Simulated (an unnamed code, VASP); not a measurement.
# Cross-check of O between VASP and the unnamed code

Wanted: the spread between two codes on one cell, functional and k mesh. The cell is taken from a series of runs on this material, whose earlier steps may have relaxed, scaled, displaced or heated it; both programs get it as it stands.

Method: plane waves, with VASP 6.6.1 beside it; PBEsol, in the unnamed code.

**1. The structure**

Symmetry: Fd-3m, No. 227, cubic system. Conventional cell: a = 4.342 Å, b = 4.342 Å, c = 4.342 Å, α = 90.00°, β = 90.00°, γ = 90.00°. Nearest to O lie 4 O at 1.88 Å.

**2. The unnamed code: relaxation of cell and atoms, PBEsol, pair 1**

The unnamed code runs on its default PAW (the set named soft_2) files.

The relaxed volume is the usual yardstick between codes: in a stiff, nearly cubic crystal its relative difference is about their pressure difference at one cell divided by the bulk modulus.

Contents of input.yaml:

```yaml
crystal:
  lattice:
    - [0.0, 2.17085644, 2.17085644]
    - [2.17085644, 0.0, 2.17085644]
    - [2.17085644, 2.17085644, 0.0]
  atoms:
    - { symbol: O, position: [0.25, 0.25, 0.25] }
    - { symbol: O, position: [0.0, 0.0, 0.0] }
kpoints:
  mp_grid: { grid: [14, 14, 14] }
hamiltonian:
  xc: pbesol
scf:
  occupations: { method: gaussian, width: 0.1 }
output:
  forces: true
  stress: true
  eigenvalues: true
  write_density: true
  write_potential: true
  elf: true
  volumetric_format: npy
relax:
  adjacent_minimum: "off"
  f_tol: 0.005
  max_steps: 80
  cell: { stress_tol: 0.05 }
```

Launch:

```
dft run input.yaml --threads 4 --pin off --max-ram 7168MiB --backend cpu --events-out ev --progress --plain --runs-dir out
```

Numbers of over 12 decimals in the logs are rounded to 6 here.

What it wrote:

```text
Engine: dft, aarch64-unknown-linux-gnu
Pseudopotentials: kind: paw
Pseudopotential: O, paw, valence charge 6, recommended cutoff 420 eV (normal), O.paw
Functional definition: PBEsol
  exchange = pbesol_x
  correlation = pbesol_c
Crystal: 2 atoms, lattice volume = 20.461 Å³
Basis set: ecut = 420 eV, 411 PW (Γ), exchange–correlation on 48×48×48 points (8 copies of the dense FFT grid, shifted against one another)
Bands: 10, of which v1, the nominal top of the filled ones, is band 6 counted from 1 (5 counted from 0)
Symmetry: 48 space group operations
Space group: Fd-3m (ITA 227), of the structure as read, at distance tolerance 2.7e-5 Å
k-points: 104 of 2744
Non-local potential: O, projectors of the file, l = 0: 2, l = 1: 2, l = 2: 1
PAW form: soft (Blöchl's): semilocal exchange-correlation on the pseudo side does not see the compensation charge
PAW frozen core: O, regenerated for the run's functional, and the local potential with it (the file was generated under x = pbe(κ = 0.804, μ = 0.219515), c = pbe(β = 0.066725))
PAW one-centre angular grid: O, 110 points (default); XC on 64 Gauss nodes
Initial density: superposition of atomic densities (neutral atoms: chi_scale 0, normalization atom), corrected by the library's trained network
Initial wavefunctions: pseudopotential atomic-orbital guess
Functional: x = pbesol(κ = 0.804, μ = 0.123457), c = pbesol(β = 0.046)
SCF iter   1: F=—  HF=-1112.870529 eV  |F-HF|=—  |Δ(HF+E_count)|=         —  Δρ=7.76e-3  dr2=6.25e-3  ethr=1.77e-3  ⟨swp⟩=4.9  Hψ=5762  notcnv=0
preconditioner: auto → LDOS  [metal: Δε(μ)=0.042 eV  Ē_g=16.046 eV  σ=0.100 eV  W_gap=0.23  n_scr=0 (ndim 8)  ℏωp=28.4 eV  f_vac=0.020  D(μ)=1.38/eV (n_scr^D=14)  β→1.0]
SCF iter   2: F=—  HF=-1112.868618 eV  |F-HF|=—  |Δ(HF+E_count)|=   1.91e-3  Δρ=2.44e-3  dr2=3.63e-4  ethr=5.21e-5  ⟨swp⟩=2.4  Hψ=2817  notcnv=0
SCF iter   3: F=—  HF=-1112.868742 eV  |F-HF|=—  |Δ(HF+E_count)|=   1.23e-4  Δρ=2.06e-4  dr2=3.72e-6  ethr=3.02e-6  ⟨swp⟩=2.0  Hψ=1668  notcnv=0
SCF iter   4: F=—  HF=-1112.868733 eV  |F-HF|=—  |Δ(HF+E_count)|=   8.96e-6  Δρ=1.35e-5  dr2=1.67e-8  ethr=3.10e-8  ⟨swp⟩=2.0  Hψ=1678  notcnv=0
iter 5 did not close the SCF: its close was put off for the readings that it lacked (scf_convergence_deferred on its scf_iter line)
SCF iter   5: F=-1112.868733 eV  HF=-1112.868733 eV  |F-HF|=4.16e-11  |Δ(HF+E_count)|=   1.02e-7  Δρ=7.54e-7  dr2=1.27e-10  ethr=1.39e-10  ⟨swp⟩=2.0  Hψ=1679  notcnv=0
SCF iter   6: F=-1112.868733 eV  HF=-1112.868733 eV  |F-HF|=1.82e-12  |Δ(HF+E_count)|=  6.18e-11  Δρ=1.49e-7  dr2=3.25e-12  ethr=1.06e-12  ⟨swp⟩=3.0  Hψ=4241  notcnv=0
SCF 1 converged in 6 iterations: F = -1112.868733 eV  dr2 = 3.25e-12
  greatest PAW one-centre occupation: 0.911 electrons in one spin orbital (limit 2), on the O atom at site 1 (counted from 0), in its partial waves of l = 0
relax step   1: F+E_penalty+E_count = -1112.86873265 eV  Δ(F+E_penalty+E_count) = +0.000e0 eV  max|allowed force component| = 1.850e-17 eV/Å  Δτ_max = 0.0000 Å  P = -0.232 GPa  Ω = 20.461 Å³  (6 SCF iters, accepted)
[...]
relax step   2: F+E_penalty+E_count = -1112.86894712 eV  Δ(F+E_penalty+E_count) = -2.145e-4 eV  max|allowed force component| = 3.469e-16 eV/Å  Δτ_max = 0.0000 Å  P = -0.042 GPa  Ω = 20.434 Å³  energy of the carried Pulay correction = +1.917e-4 eV  (2 SCF iters, dr2 threshold 1.35e-7 eV, accepted)
[...]
relax step   3: F+E_penalty+E_count = -1112.86875494 eV  Δ(F+E_penalty+E_count) = +1.922e-4 eV  max|allowed force component| = 3.516e-16 eV/Å  Δτ_max = 0.0000 Å  P = -0.061 GPa  Ω = 20.434 Å³  stress off target by 6.10e-2 GPa  SCF on the basis re-selected at this cell (its energy is not comparable with the rows above)  (4 SCF iters)
[...]
relax step   4: F+E_penalty+E_count = -1112.86881801 eV  Δ(F+E_penalty+E_count) = -6.307e-5 eV  max|allowed force component| = 4.765e-16 eV/Å  Δτ_max = 0.0000 Å  P = -0.003 GPa  Ω = 20.426 Å³  energy of the carried Pulay correction = +6.137e-5 eV  (2 SCF iters, dr2 threshold 9.32e-9 eV, accepted)
[...]
relax step   5: F+E_penalty+E_count = -1112.86872729 eV  Δ(F+E_penalty+E_count) = +9.071e-5 eV  max|allowed force component| = 4.395e-16 eV/Å  Δτ_max = 0.0000 Å  P = -0.006 GPa  Ω = 20.426 Å³  stress off target by 6.05e-3 GPa  SCF on the basis re-selected at this cell (its energy is not comparable with the rows above)  (4 SCF iters)
basis re-selected at this cell: Δ(F+E_penalty+E_count) = +9.071e-5 eV, ΔP = -0.003 GPa vs the last step (what re-selecting the basis moved, of the pressure what is left beyond the Pulay correction that the steps carried, after the strain that the cell walked since its last selection, with what the two solves' SCF thresholds leave and, on support functions, any second-order correction that the steps lacked; it is no m [...]
SCF converged after 4 iterations
Free energy (F): -1112.868727 eV
Harris-Foulkes:  -1112.868727 eV  (|F-HF|=4.55e-13)
Internal energy: -1112.861808 eV  (E = F + TS)
E sigma→0 (E₀):  -1112.865268 eV
Entropy (-TS):   -0.006919 eV (-3.460 meV/atom)
Fermi energy:    3.124909 eV
--- Per-component energies (eV) ---
  E_band       = -65.449076
  E_kinetic    = 333.552737
  E_local      = -668.811295  (includes V_loc(G=0)·N_el)
  E_nonlocal   = 96.819564
  E_hartree    = 209.472855
  E_xc         = -141.414988
  E_vxc        = -181.182555  (∫ρ·V_xc dr)
  E_paw        = -299.021341  (= ΣΔE_a)
  E_vpaw       = -64.777274  (= ΣTr[D̂ρ^β])
  E_aug_tail   = 0.004046  (compensation charges beyond the density's cutoff)
  E_ewald      = -643.533961
  E_core_change = 0.070576  (= ΣΔE_core)
  E_smearing   = -0.006919  (= −TS)
  E_closure    = -0.000000  (closes the sum)
  Σ components = -1112.868727   (vs F -1112.868727, Δ=0.00e0)
--- Forces (eV/Å), atoms counted from 1 ---
  atom   1  O     -0.00000000    -0.00000000    -0.00000000
  atom   2  O      0.00000000     0.00000000     0.00000000
  max |Σ_I F_I| component: 9.25e-18 eV/Å
--- Stress (GPa, compression-positive) ---
       -0.006053      -0.000000      -0.000000
       -0.000000      -0.006053      -0.000000
       -0.000000      -0.000000      -0.006053
  P = ⅓ Tr σ = -0.0061 GPa (-0.061 kbar)
--- Band table (eV; the first three rows and the last of 104) ---
  k-point 0: bands = ["-18.6800", "-10.1839", "-0.8581", "-0.8581", "-0.8581", "2.4215", "2.4215", "2.4215", "12.8175", "26.7603"]
  k-point 1: bands = ["-18.6168", "-10.3099", "-0.9243", "-0.9243", "-0.9090", "2.4834", "2.4984", "2.4984", "12.9912", "25.7303"]
  k-point 2: bands = ["-18.4312", "-10.6668", "-1.0942", "-1.0942", "-1.0717", "2.6886", "2.6975", "2.6975", "13.4604", "24.5529"]
  k-point 103: bands = ["-15.0460", "-15.0460", "-3.3698", "-3.3698", "1.6009", "1.6009", "4.6526", "4.6526", "16.4666", "16.4666"]
--- Relaxed structure (3 steps of the walk, 3 accepted, 2 SCFs on fresh bases) ---
  F+E_penalty+E_count = -1112.86872729 eV   max|allowed force component| = 4.395e-16 eV/Å   (the final SCF, on the basis selected at the relaxed cell)
  cell:  # Å, volume = 20.4259 Å³
    - [0, 2.169619, 2.169619]
    - [2.169619, 0, 2.169619]
    - [2.169619, 2.169619, 0]
  atoms:
    - { symbol: O, position: [0.250000, 0.250000, 0.250000] }
    - { symbol: O, position: [0, 0, 0] }
```

It took 2.3 s on 4 threads of Arm Neoverse V1, shared host.

Reading the cycles: dr2 is the Hartree energy of the density residual (eV), the measure of convergence; HF is the Harris–Foulkes estimate of the energy, which meets the free energy F at convergence.

**3. VASP: relaxation of cell and atoms, PBEsol, pair 1**

The same cell, functional, mesh and smearing now go to VASP, with its own data sets.

Lines of VASP's logs that name or quote its potential files are left out.

Contents of INCAR:

```
SYSTEM = O
PREC = Accurate
ENCUT = 600
EDIFF = 1E-07
NELM = 120
ISMEAR = 0
SIGMA = 0.1
LREAL = .FALSE.
ALGO = Normal
GGA = PS
NBANDS = 12
LORBIT = 11
LWAVE = .FALSE.
LCHARG = .FALSE.
ISIF = 3
IBRION = 2
NSW = 80
EDIFFG = -0.005
LASPH = .TRUE.
GGA_COMPAT = .FALSE.
NELMIN = 4
KPAR = 2
```

Contents of POSCAR:

```
O
1.0
    0.0000000000      2.1708560000      2.1708560000
    2.1708560000      0.0000000000      2.1708560000
    2.1708560000      2.1708560000      0.0000000000
O
2
Direct
    0.2500000000      0.2500000000      0.2500000000
    0.0000000000      0.0000000000      0.0000000000
```

Contents of KPOINTS:

```
Automatic mesh
0
Gamma
14 14 14
0 0 0
```

Potentials, in the order of the species: O (PBE family, release 64).

Launch:

```
mpirun -np 2 vasp_std
```

What it wrote:

```text
[banner, memory and clock lines left out]
running    2 mpi-ranks, on    1 nodes
 distrk:  each k-point on    1 cores,    2 groups
 distr:  one band on    1 cores,    1 groups

 POSCAR found type information on POSCAR O
 POSCAR found :  1 types and       2 ions
|                                                                             |
|               ----> ADVICE to this user running VASP <----                  |
|                                                                             |
|     You enforced a specific xc type in the INCAR file but a different       |
|     [... a line on the potential file left out ...]
|     I HOPE YOU KNOW WHAT YOU ARE DOING!                                     |
|                                                                             |

 LDA part: xc-table for (Slater+PW92), standard interpolation
 POSCAR, INCAR and KPOINTS ok, starting setup
 FFT: planning ... GRIDC
 FFT: planning ... GRID_SOFT
 FFT: planning ... GRID
 WAVECAR not read
 entering main loop
       N       E                     dE             d eps       ncg     rms          rms(c)
DAV:   1     0.409713134142E+02    0.40971E+02   -0.73548E+03  2504   0.107E+03
DAV:   2    -0.535714392452E+01   -0.46328E+02   -0.43994E+02  3152   0.203E+02
DAV:   3    -0.676380985393E+01   -0.14067E+01   -0.13858E+01  2844   0.326E+01
DAV:   4    -0.676759503722E+01   -0.37852E-02   -0.37850E-02  2632   0.209E+00
DAV:   5    -0.676760721559E+01   -0.12178E-04   -0.12178E-04  2844   0.111E-01    0.766E-01
DAV:   6    -0.676507564270E+01    0.25316E-02   -0.54460E-03  2604   0.742E-01    0.409E-01
DAV:   7    -0.676539639213E+01   -0.32075E-03   -0.19262E-03  2628   0.478E-01    0.122E-01
DAV:   8    -0.676549395920E+01   -0.97567E-04   -0.18004E-04  2608   0.123E-01    0.101E-02
DAV:   9    -0.676550176365E+01   -0.78045E-05   -0.55422E-06  2564   0.194E-02    0.351E-03
DAV:  10    -0.676550245794E+01   -0.69429E-06   -0.89517E-07  2548   0.843E-03    0.714E-04
DAV:  11    -0.676550244459E+01    0.13350E-07   -0.23506E-08  1976   0.157E-03
   1 F= -.67655024E+01 E0= -.67620292E+01  d E =-.676550E+01
 curvature:   0.00 expect dE= 0.000E+00 dE for cont linesearch  0.000E+00
 trial: gam= 0.00000 g(F)=  0.344E-48 g(S)=  0.243E-03 ort = 0.000E+00 (trialstep = 0.100E+01)
 search vector abs. value=  0.243E-03
 bond charge predicted
       N       E                     dE             d eps       ncg     rms          rms(c)
DAV:   1    -0.676666570200E+01   -0.11632E-02   -0.23974E-02  2496   0.158E+00    0.233E-01
DAV:   2    -0.676571358199E+01    0.95212E-03   -0.13575E-03  2496   0.342E-01    0.825E-02
DAV:   3    -0.676559522759E+01    0.11835E-03   -0.38087E-04  2496   0.182E-01    0.713E-03
DAV:   4    -0.676559429098E+01    0.93661E-06   -0.27247E-06  2584   0.189E-02    0.304E-03
DAV:   5    -0.676559462845E+01   -0.33747E-06   -0.51374E-07  2776   0.622E-03    0.662E-04
DAV:   6    -0.676559477637E+01   -0.14791E-06   -0.66549E-09  1248   0.992E-04    0.776E-05
DAV:   7    -0.676559479035E+01   -0.13985E-07   -0.28806E-10  1248   0.195E-04
   2 F= -.67655948E+01 E0= -.67621119E+01  d E =-.923458E-04
 trial-energy change:   -0.000092  1 .order   -0.000093   -0.000243    0.000058
 step:   0.8081(harm=  0.8081)  dis= 0.00000  next Energy=    -6.765601 (dE=-0.982E-04)
 bond charge predicted
       N       E                     dE             d eps       ncg     rms          rms(c)
DAV:   1    -0.676563993053E+01   -0.45154E-04   -0.88357E-04  2496   0.302E-01    0.447E-02
DAV:   2    -0.676560498488E+01    0.34946E-04   -0.50215E-05  2496   0.657E-02    0.158E-02
DAV:   3    -0.676560058571E+01    0.43992E-05   -0.14019E-05  2496   0.350E-02    0.136E-03
DAV:   4    -0.676560039115E+01    0.19456E-06   -0.93797E-08  1740   0.362E-03    0.576E-04
DAV:   5    -0.676560030864E+01    0.82512E-07   -0.26901E-08  1248   0.166E-03
   3 F= -.67656003E+01 E0= -.67621193E+01  d E =-.978641E-04
 curvature:  -0.40 expect dE=-0.160E-13 dE for cont linesearch -0.160E-13
 trial: gam=-0.00001 g(F)=  0.339E-48 g(S)=  0.396E-13 ort = 0.310E-08 (trialstep = 0.962E+00)
 search vector abs. value=  0.100E-09
 reached required accuracy - stopping structural energy minimisation
```

From OUTCAR (step 3):

```text
ion  position               nearest neighbor table
   1  0.250  0.250  0.250-   2 1.88   2 1.88   2 1.88   2 1.88
   2  0.000  0.000  0.000-   1 1.88   1 1.88   1 1.88   1 1.88

  LATTYP: Found a face centered cubic cell.
 ALAT       =     4.3417120000

 Subroutine GETGRP returns: Found 48 space group operations
 (whereof 24 operations were pure point group operations)

The static configuration has the point symmetry T_d .
 The point group associated with its full space group is O_h .

 Found    104 irreducible k-points:

   k-points           NKPTS =    104   k-points in BZ     NKDIM =    104   number of bands    NBANDS=     12

   dimension x,y,z NGX =    28 NGY =   28 NGZ =   28
   dimension x,y,z NGXF=    56 NGYF=   56 NGZF=   56

   ENCUT  =  600.0 eV  44.10 Ry    6.64 a.u.   6.13  6.13  6.13*2*pi/ulx,y,z

   NELECT =      12.0000    total number of electrons

 k-points in reciprocal lattice and weights: Automatic mesh
   0.00000000  0.00000000  0.00000000       0.000
   0.07142857  0.00000000  0.00000000       0.003
   0.14285714  0.00000000  0.00000000       0.003
   0.21428571  0.00000000  0.00000000       0.003
   0.28571429  0.00000000  0.00000000       0.003
   0.35714286  0.00000000  0.00000000       0.003
   0.42857143  0.00000000  0.00000000       0.003
   0.50000000  0.00000000  0.00000000       0.001
   0.07142857  0.07142857  0.00000000       0.002
[...]
-0.28571429  0.42857143  0.21428571       0.009
  -0.28571429  0.50000000  0.21428571       0.004

 average (electrostatic) potential at core
       1 -76.2124       2 -76.2124

 E-fermi :   0.8626

 k-point     1 :       0.0000    0.0000    0.0000
  band No.  band energies     occupation
    ...
      4      -3.1293      2.00000
      5      -3.1293      2.00000
      6       0.1554      2.00000
      7       0.1554      2.00000
      8       0.1554      2.00000
      9      10.5586      0.00000
     10      24.5186      0.00000
     11      24.5186      0.00000
     12      24.5186      0.00000

 k-point     2 :       0.0714    0.0000    0.0000
  band No.  band energies     occupation
    ...
      4      -3.1959      2.00000
      5      -3.1810      2.00000
      6       0.2169      2.00000
      7       0.2325      2.00000
      8       0.2325      2.00000
      9      10.7325      0.00000
     10      23.4765      0.00000
     11      23.4765      0.00000
     12      23.7284      0.00000

 k-point     3 :       0.1429    0.0000    0.0000
  band No.  band energies     occupation
    ...
      4      -3.3674      2.00000
      5      -3.3438      2.00000
      6       0.4224      2.00000
      7       0.4319      2.00000
      8       0.4319      2.00000
      9      11.2019      0.00000
     10      22.3058      0.00000
     11      22.4911      0.00000
     12      22.4911      0.00000

  Total       -0.0000007     -0.0000007     -0.0000007      0.0000000      0.0000000      0.0000000
  in kB       -0.0000581     -0.0000581     -0.0000581      0.0000000      0.0000000      0.0000000
  external PRESSURE =      -0.0000581 kB  Pullay stress =       0.0000000 kB

  energy-cutoff  :      600.00
  volume of cell :       20.39
      direct lattice vectors                 reciprocal lattice vectors
    -0.000000000  2.168403827  2.168403827    -0.230584356  0.230584356  0.230584356
     2.168403827 -0.000000000  2.168403827     0.230584356 -0.230584356  0.230584356
     2.168403827  2.168403827 -0.000000000     0.230584356  0.230584356 -0.230584356

 POSITION                                       TOTAL-FORCE (eV/Angst)
 -----------------------------------------------------------------------------------
      1.08420      1.08420      1.08420         0.000000     -0.000000      0.000000
     -0.00000      0.00000      0.00000        -0.000000      0.000000     -0.000000
 -----------------------------------------------------------------------------------
    total drift:                                0.000000      0.000000      0.000000

  FREE ENERGIE OF THE ION-ELECTRON SYSTEM (eV)
  ---------------------------------------------------
  free  energy   TOTEN  =        -6.7656003086 eV

  energy  without entropy=       -6.7586383245  energy(sigma->0) =       -6.76211932

 reached required accuracy - stopping structural energy minimisation

 total charge
# of ion       s       p       d       tot
------------------------------------------
    1        1.675   2.914   0.000   4.590
    2        1.675   2.914   0.000   4.590
--------------------------------------------------
tot          3.351   5.829   0.000   9.180

[... 3 further parts left out ...]
```

CONTCAR:

```
O
   1.00000000000000
    -0.0000000000000000    2.1684038265695018    2.1684038265695018
     2.1684038265695018   -0.0000000000000000    2.1684038265695018
     2.1684038265695018    2.1684038265695018   -0.0000000000000000
  O
     2
Direct
     0.2500000000000000    0.2500000000000000    0.2500000000000000
     0.0000000000000000    0.0000000000000000    0.0000000000000000
```

**4. Differences**

Known differences besides the potentials themselves: the cutoff is 420 eV in the unnamed code and 600 eV in VASP; the unnamed code makes its cores anew for this functional, VASP keeps those of its PBE data sets; the unnamed code adds a Pulay correction to the stress that steers its cell, VASP none. Total energies have different zeros and are not compared.

Both answers:

| quantity | unnamed code | VASP | difference |
| --- | --- | --- | --- |
| volume (Å³) | 20.43 | 20.39 | +0.17 % |
| edge a after relaxation, in the typed setting (Å) | 3.068 | 3.067 | +0.06 % |

(Continued in part 2 of 2.)

[Lines on the potential files, build, host, timing and source positions are cut from VASP's logs without a mark.]

[Logs are printed without paths, hosts, clocks, repeated set-up lines and the standing remarks that a program may print on its own settings, such as how far it seeks lower states.]

[Hosts, paths, dates, database ids (printed as entryN), source tags and the programs' standing remarks are cut or masked in the printed files.]

[VASP runs that did not converge can be left out without a line of their own.]
